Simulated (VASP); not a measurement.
Consider the following.

```
CELL_PARAMETERS angstrom
      0.00000     2.97972     2.97972
      2.97972     0.00000     2.97972
      2.97972     2.97972     0.00000
ATOMIC_POSITIONS crystal
  Cs 0.00000 0.00000 0.00000
  F  0.50000 0.50000 0.50000
```

Calculation: PBEsol GGA, VASP's PBE PAW potentials (set 64) (plane waves; VASP 6.6.1). Numerical set-up: 520 eV cut-off, Gaussian smearing of 0.050 eV, potentials Cs_sv F.

Unless said otherwise, spin-orbit coupling is left out, though it shifts the bands of the heavy elements here.

### Question
Give the energies of bands 3 to 11 at the high-symmetry points, in eV from the valence-band maximum.

### Answer

```csv
band,Γ,X,U,L,W
3,-4.86,-6.25,-6.04,-5.77,-5.87
4,-4.86,-5.42,-5.53,-4.91,-5.87
5,-4.86,-5.42,-5.25,-4.91,-5.13
6,-0.40,-0.20,-0.52,-0.96,-0.83
7,-0.40,-0.20,-0.47,-0.86,-0.11
8,-0.40,0.00,-0.07,-0.86,-0.11
9,5.36,5.62,6.55,6.62,7.59
10,8.08,7.65,8.62,9.44,7.59
11,8.08,10.89,9.04,9.44,8.72
```

The gap is indirect, 5.36 eV, from the valence maximum at X to the conduction minimum at Γ.

Measured: gap 9.90 eV (computed value off by -4.54 eV), as given by Aguado et al., (1998), arXiv:cond-mat/9809176.

The compound is CsF in the rock salt structure. It was relaxed first.
